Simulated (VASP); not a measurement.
# ZrHg3 (Pm-3m) in VASP: electric field gradients with PBE

Aim: the electric field gradients of ZrHg3 with PBE.

Everything below comes from runs of VASP 6.6.1. Logs are shortened: lines on timing, memory, paths and dates and some standing lists are left out, and cuts for length are marked.

## 1. Starting point

Symmetry: Pm-3m, No. 221, cubic system. The conventional cell has a = 4.365 Å, b = 4.365 Å, c = 4.365 Å, α = 90.00°, β = 90.00°, γ = 90.00°. Around Zr (site symmetry m-3m) lie 12 Hg at 3.09 Å. Hg (site symmetry 4/mmm) is surrounded by 4 Zr at 3.09 Å and 8 Hg at 3.09 Å.

## 2. Electric field gradients, PBE

INCAR

```
ALGO = Normal
EDIFF = 1E-8
ENCUT = 520
GGA = PE
ISIF = 2
ISMEAR = -1
LASPH = True
LCHARG = False
LEFG = True
LREAL = False
LWAVE = False
NBANDS = 32
NELM = 100
PREC = Accurate
SIGMA = 0.05
```

KPOINTS

```
k-points
0
Gamma
  8 8 8
```

POSCAR

```
ZrHg3
1.0
    4.3652000000      0.0000000000      0.0000000000
    0.0000000000      4.3652000000      0.0000000000
    0.0000000000      0.0000000000      4.3652000000
Zr Hg
1 3
Direct
    0.0000000000      0.0000000000      0.0000000000
    0.0000000000      0.5000000000      0.5000000000
    0.5000000000      0.0000000000      0.5000000000
    0.5000000000      0.5000000000      0.0000000000
```

Potentials or basis: VASP PAW PBE potentials, release 64 (Zr_sv, Hg).

Command:

```bash
$ cat potpaw_PBE.64/Zr_sv/POTCAR potpaw_PBE.64/Hg/POTCAR > POTCAR
$ mpirun -np 1 vasp_std > vasp.out
```

OUTCAR:

```text
EDIFF = 1E-8
   ENCUT = 520
   GGA = PE
   ISIF = 2
   ISMEAR = -1
   LASPH = True
   LREAL = False
   NELM = 100
   PREC = Accurate

 ion  position               nearest neighbor table
   1  0.000  0.000  0.000-   2 3.09   3 3.09   4 3.09   2 3.09   3 3.09   2 3.09   4 3.09   2 3.09
                             3 3.09   4 3.09   3 3.09   4 3.09
   2  0.000  0.500  0.500-   1 3.09   3 3.09   4 3.09   1 3.09   4 3.09   1 3.09   3 3.09   1 3.09
                             3 3.09   4 3.09   4 3.09   3 3.09
   3  0.500  0.000  0.500-   1 3.09   2 3.09   4 3.09   1 3.09   4 3.09   2 3.09   4 3.09   4 3.09
                             1 3.09   2 3.09   1 3.09   2 3.09
   4  0.500  0.500  0.000-   1 3.09   2 3.09   3 3.09   2 3.09   3 3.09   1 3.09   3 3.09   3 3.09
                             1 3.09   2 3.09   2 3.09   1 3.09

  LATTYP: Found a simple cubic cell.
 ALAT       =     4.3652000000

  Lattice vectors:

 A1 = (   4.3652000000,   0.0000000000,   0.0000000000)
 A2 = (   0.0000000000,   4.3652000000,   0.0000000000)
 A3 = (   0.0000000000,   0.0000000000,   4.3652000000)

Analysis of symmetry for initial positions (statically):
=====================================================================
 Subroutine PRICEL returns:
 Original cell was already a primitive cell.

 Routine SETGRP: Setting up the symmetry group for a
 simple cubic supercell.

 Subroutine GETGRP returns: Found 48 space group operations
 (whereof 48 operations were pure point group operations)
 out of a pool of 48 trial point group operations.

The static configuration has the point symmetry O_h .

Analysis of symmetry for dynamics (positions and initial velocities):
=====================================================================
 Subroutine PRICEL returns:
 Original cell was already a primitive cell.

 Routine SETGRP: Setting up the symmetry group for a
 simple cubic supercell.

 Subroutine GETGRP returns: Found 48 space group operations
 (whereof 48 operations were pure point group operations)
 out of a pool of 48 trial point group operations.

The dynamic configuration has the point symmetry O_h .

 Subroutine INISYM returns: Found 48 space group operations
 (whereof 48 operations are pure point group operations),
 and found     1 'primitive' translations

----------------------------------------------------------------------------------------

                                     Primitive cell

  volume of cell :      83.1788

  direct lattice vectors                    reciprocal lattice vectors
     4.365200000  0.000000000  0.000000000     0.229084578  0.000000000  0.000000000
     0.000000000  4.365200000  0.000000000     0.000000000  0.229084578  0.000000000
     0.000000000  0.000000000  4.365200000     0.000000000  0.000000000  0.229084578

  length of vectors
     4.365200000  4.365200000  4.365200000     0.229084578  0.229084578  0.229084578

  position of ions in fractional coordinates (direct lattice)
     0.000000000  0.000000000  0.000000000
     0.000000000  0.500000000  0.500000000
     0.500000000  0.000000000  0.500000000
     0.500000000  0.500000000  0.000000000

  ion indices of the primitive-cell ions
   primitive index   ion index
                 1           1
                 2           2
                 3           3
                 4           4

----------------------------------------------------------------------------------------

 KPOINTS: k-points

Automatic generation of k-mesh.
 Grid dimensions read from file:
 generate k-points for:    8    8    8

 Generating k-lattice:

  Cartesian coordinates                     Fractional coordinates (reciprocal lattice)
     0.028635572  0.000000000  0.000000000     0.125000000  0.000000000  0.000000000
     0.000000000  0.028635572  0.000000000     0.000000000  0.125000000  0.000000000
     0.000000000  0.000000000  0.028635572     0.000000000  0.000000000  0.125000000

  Length of vectors
     0.028635572  0.028635572  0.028635572

  Shift w.r.t. Gamma in fractional coordinates (k-lattice)
     0.000000000  0.000000000  0.000000000

 Subroutine IBZKPT returns following result:
 ===========================================

 Found     35 irreducible k-points:

 Following reciprocal coordinates:
            Coordinates               Weight
  0.000000  0.000000  0.000000      1.000000
  0.125000  0.000000  0.000000      6.000000
  0.250000  0.000000  0.000000      6.000000
  0.375000  0.000000  0.000000      6.000000
  0.500000  0.000000  0.000000      3.000000
  0.125000  0.125000  0.000000     12.000000
[... 16 lines left out ...]
  0.375000  0.375000  0.125000     24.000000
  0.500000  0.375000  0.125000     24.000000
 [... further k-points ...]
   k-points           NKPTS =     35   k-points in BZ     NKDIM =     35   number of bands    NBANDS=     32
   number of dos      NEDOS =    301   number of ions     NIONS =      4
   total plane-waves  NPLWV =  32768
   dimension x,y,z NGX =    32 NGY =   32 NGZ =   32
   dimension x,y,z NGXF=    64 NGYF=   64 NGZF=   64
   ions per type =               1   3
   NGX,Y,Z   is equivalent  to a cutoff of  12.19, 12.19, 12.19 a.u.
   NGXF,Y,Z  is equivalent  to a cutoff of  24.37, 24.37, 24.37 a.u.
 SYSTEM =  unknown system
   PREC   = accura    normal or accurate (medium, high low for compatibility)
   ISTART =      0    job   : 0-new  1-cont  2-samecut
   ICHARG =      2    charge: 1-file 2-atom 10-const
   ISPIN  =      1    spin polarized calculation?
   LNONCOLLINEAR =      F non collinear calculations
   LSORBIT =      F    spin-orbit coupling
   LASPH  =      T    aspherical Exc in radial PAW
   ENCUT  =  520.0 eV  38.22 Ry    6.18 a.u.   8.12  8.12  8.12*2*pi/ulx,y,z
   NELM   =    100;   NELMIN=  2; NELMDL= -5     # of ELM steps
   EDIFF  = 0.1E-07   stopping-criterion for ELM
   LREAL  =      F    real-space projection
   EDIFFG = 0.1E-06   stopping-criterion for IOM
   NSW    =      0    number of steps for IOM
   IBRION =     -1    ionic relax: 0-MD 1-quasi-New 2-CG
   NFREE  =      0    steps in history (QN), initial steepest desc. (CG)
   ISIF   =      2    stress and relaxation
   ISYM   =      2    0-nonsym 1-usesym 2-fastsym
   POTIM  = 0.5000    time-step for ionic-motion
   TEBEG  =    0.0;   TEEND  =   0.0 temperature during run
   PSTRESS=    0.0 pullay stress
   NELECT =      48.0000    total number of electrons
   NUPDOWN=      -1.0000    fix difference up-down
   EMIN   =  10.00;   EMAX   =-10.00  energy-range for DOS
   EFERMI =   0.00;   METHOD = LEGACY
   ISMEAR =    -1;   SIGMA  =   0.05  broadening in eV -4-tet -1-fermi 0-gaus
   EFERMI_NEDOS =   21; number of points for ismear=-14 and -15
   IALGO  =     38    algorithm
   IMIX   =      4    mixing-type and parameters
     AMIX     =   0.40;   BMIX     =  1.00
     AMIX_MAG =   1.60;   BMIX_MAG =  1.00
  volume/ion in A,a.u.               =      20.79       140.33
  Fermi-wavevector in a.u.,A,eV,Ry     =   1.362964  2.575629 25.275152  1.857671
  Thomas-Fermi vector in A             =   2.489408
   LORBIT       =      0    0 simple, 1 ext, 2 COOP (PROOUT), +10 PAW based schemes
   GGA     = PE    functional components
   LHFCALC =     F    Hartree Fock is set to
   AEXX    =    0.0000 exact exchange contribution
   IVDW    =     0    specifies the selected vdW correction
   LEPSILON=     F    determine dielectric tensor
   LRPA    =     F    only Hartree local field effects (RPA)
 non-spin polarized calculation
  energy-cutoff  :      520.00
  volume of cell :       83.18
 maximum number of plane-waves:      2272
   NGX = 17   NGY = 17   NGZ = 17

 number of electron      47.9999988 magnetization

 Free energy of the ion-electron system (eV)
  ---------------------------------------------------
  ext. energy  EPLUGINS =         0.00000000
  ---------------------------------------------------
  free energy    TOTEN  =        -9.23257055 eV

  energy without entropy =       -9.20022333  energy(sigma->0) =       -9.21639694

 E-fermi :   5.5081     XC(G=0): -11.6221

 val. band max:        5.4995477185   @ k =   0.2500   0.2500   0.2500
 cond. band min:       5.5117939760   @ k =   0.2500   0.1250   0.0000
 fundamental gap:      0.0122462576
 Fermi energy:         5.5081368601

 k-point     1 :       0.0000    0.0000    0.0000
  band No.  band energies     occupation
      1     -43.8041      2.00000
      2     -21.8246      2.00000
      3     -21.8246      2.00000
      4     -21.8246      2.00000
      5      -4.0319      2.00000
      6      -2.9344      2.00000
[... 24 lines left out ...]
     31      11.8113      0.00000
     32      12.3284      0.00000

 k-point     2 :       0.1250    0.0000    0.0000
  band No.  band energies     occupation
      1     -43.8040      2.00000
      2     -21.8293      2.00000
      3     -21.8249      2.00000
      4     -21.8249      2.00000
      5      -3.8841      2.00000
      6      -2.8655      2.00000
[... 24 lines left out ...]
     31      12.2345      0.00000
     32      12.5210      0.00000

 k-point     3 :       0.2500    0.0000    0.0000
  band No.  band energies     occupation
      1     -43.8037      2.00000
      2     -21.8407      2.00000
      3     -21.8257      2.00000
      4     -21.8257      2.00000
      5      -3.4725      2.00000
      6      -2.7188      2.00000
[... 24 lines left out ...]
     31      12.5009      0.00000
     32      12.5009      0.00000

 k-point     4 :       0.3750    0.0000    0.0000
  band No.  band energies     occupation
      1     -43.8033      2.00000
      2     -21.8519      2.00000
      3     -21.8265      2.00000
      4     -21.8265      2.00000
      5      -2.9679      2.00000
      6      -2.6217      2.00000
[... 654 lines left out ...]
     31      12.2603      0.00000
     32      13.0622      0.00000

 k-point    23 :       0.3750    0.3750    0.1250
  band No.  band energies     occupation
      1     -43.8026      2.00000
      2     -21.8477      2.00000
      3     -21.8454      2.00000
      4     -21.8304      2.00000
      5      -2.6707      2.00000
      6      -2.3560      2.00000
[... 24 lines left out ...]
     31      11.5575      0.00000
     32      12.5093      0.00000

 k-point    24 :       0.5000    0.3750    0.1250
  band No.  band energies     occupation
      1     -43.8025      2.00000
      2     -21.8499      2.00000
      3     -21.8458      2.00000
      4     -21.8306      2.00000
      5      -2.5541      2.00000
      6      -2.4377      2.00000
[... 24 lines left out ...]
     31      11.4384      0.00000
     32      13.1158      0.00000

 [... further k-points ...]

------------------------ aborting loop because EDIFF is reached ----------------------------------------

  FORCE on cell =-STRESS in cart. coord.  units (eV):
  Direction    XX          YY          ZZ          XY          YZ          ZX
  --------------------------------------------------------------------------------------
  -------------------------------------------------------------------------------------
  Total        3.0613973      3.0613973      3.0613973      0.0000000      0.0000000     -0.0000000
  in kB       58.9681948     58.9681948     58.9681948      0.0000000      0.0000000     -0.0000000
  external PRESSURE =      58.9681948 kB  Pullay stress =       0.0000000 kB

 VOLUME and BASIS-vectors are now :
 -----------------------------------------------------------------------------
  energy-cutoff  :      520.00
  volume of cell :       83.18
      direct lattice vectors                 reciprocal lattice vectors
     4.365200000  0.000000000  0.000000000     0.229084578  0.000000000  0.000000000
     0.000000000  4.365200000  0.000000000     0.000000000  0.229084578  0.000000000
     0.000000000  0.000000000  4.365200000     0.000000000  0.000000000  0.229084578

 POSITION                                       TOTAL-FORCE (eV/Angst)
 -----------------------------------------------------------------------------------
      0.00000      0.00000      0.00000         0.000000      0.000000      0.000000
      0.00000      2.18260      2.18260         0.000000      0.000000      0.000000
      2.18260      0.00000      2.18260         0.000000      0.000000      0.000000
      2.18260      2.18260      0.00000         0.000000      0.000000      0.000000
 -----------------------------------------------------------------------------------
    total drift:                                0.000000     -0.000000     -0.000000

  FREE ENERGIE OF THE ION-ELECTRON SYSTEM (eV)
  ---------------------------------------------------
  free  energy   TOTEN  =        -9.2325705544 eV

  energy  without entropy=       -9.2002233329  energy(sigma->0) =       -9.21639694

 Electric field gradients (V/A^2)
---------------------------------------------------------------------
 ion       V_xx      V_yy      V_zz      V_xy      V_xz      V_yz
---------------------------------------------------------------------
   1      -0.000    -0.000     0.000    -0.000    -0.000     0.000
   2     218.177  -109.088  -109.088    -0.000     0.000     0.000
   3    -109.088   218.177  -109.088     0.000    -0.000    -0.000
   4    -109.088  -109.088   218.177     0.000    -0.000    -0.000
---------------------------------------------------------------------

 Electric field gradients after diagonalization (V/A^2)
 (convention: |V_zz| > |V_xx| > |V_yy|)
----------------------------------------------------------------------
 ion       V_xx      V_yy      V_zz     asymmetry (V_yy - V_xx)/ V_zz
----------------------------------------------------------------------
   1      -0.000    -0.000     0.000       0.090
   2    -109.088  -109.088   218.177       0.000
   3    -109.088  -109.088   218.177       0.000
   4    -109.088  -109.088   218.177       0.000
----------------------------------------------------------------------

           NMR quadrupolar parameters

 Cq : quadrupolar parameter    Cq=e*Q*V_zz/h
 eta: asymmetry parameters     (V_yy - V_xx)/ V_zz
 Q  : nuclear electric quadrupole moment in mb (millibarn)
----------------------------------------------------------------------
 ion       Cq(MHz)       eta       Q (mb)
----------------------------------------------------------------------
   1       0.000       0.090       1.000
   2       0.528       0.000       1.000
   3       0.528       0.000       1.000
   4       0.528       0.000       1.000
----------------------------------------------------------------------
```

It took 1.9 min on 1 thread of Intel Xeon Platinum 8175M at 2.50GHz (Skylake/Cascade Lake), shared host; peak memory 0.22 GiB.

What came out:

| Property | Result |
| --- | --- |
| Free energy | -9.2326 eV |
| Pressure | 5.9 GPa |
| Band gap on the k mesh | none (metal or under the smearing width) |

Electric field gradients, principal values (V/Å²):
```tsv
atom	Vxx	Vyy	Vzz
1 Zr	0.000	0.000	0.000
2 Hg	-109.088	-109.088	218.177
3 Hg	-109.088	-109.088	218.177
4 Hg	-109.088	-109.088	218.177
```
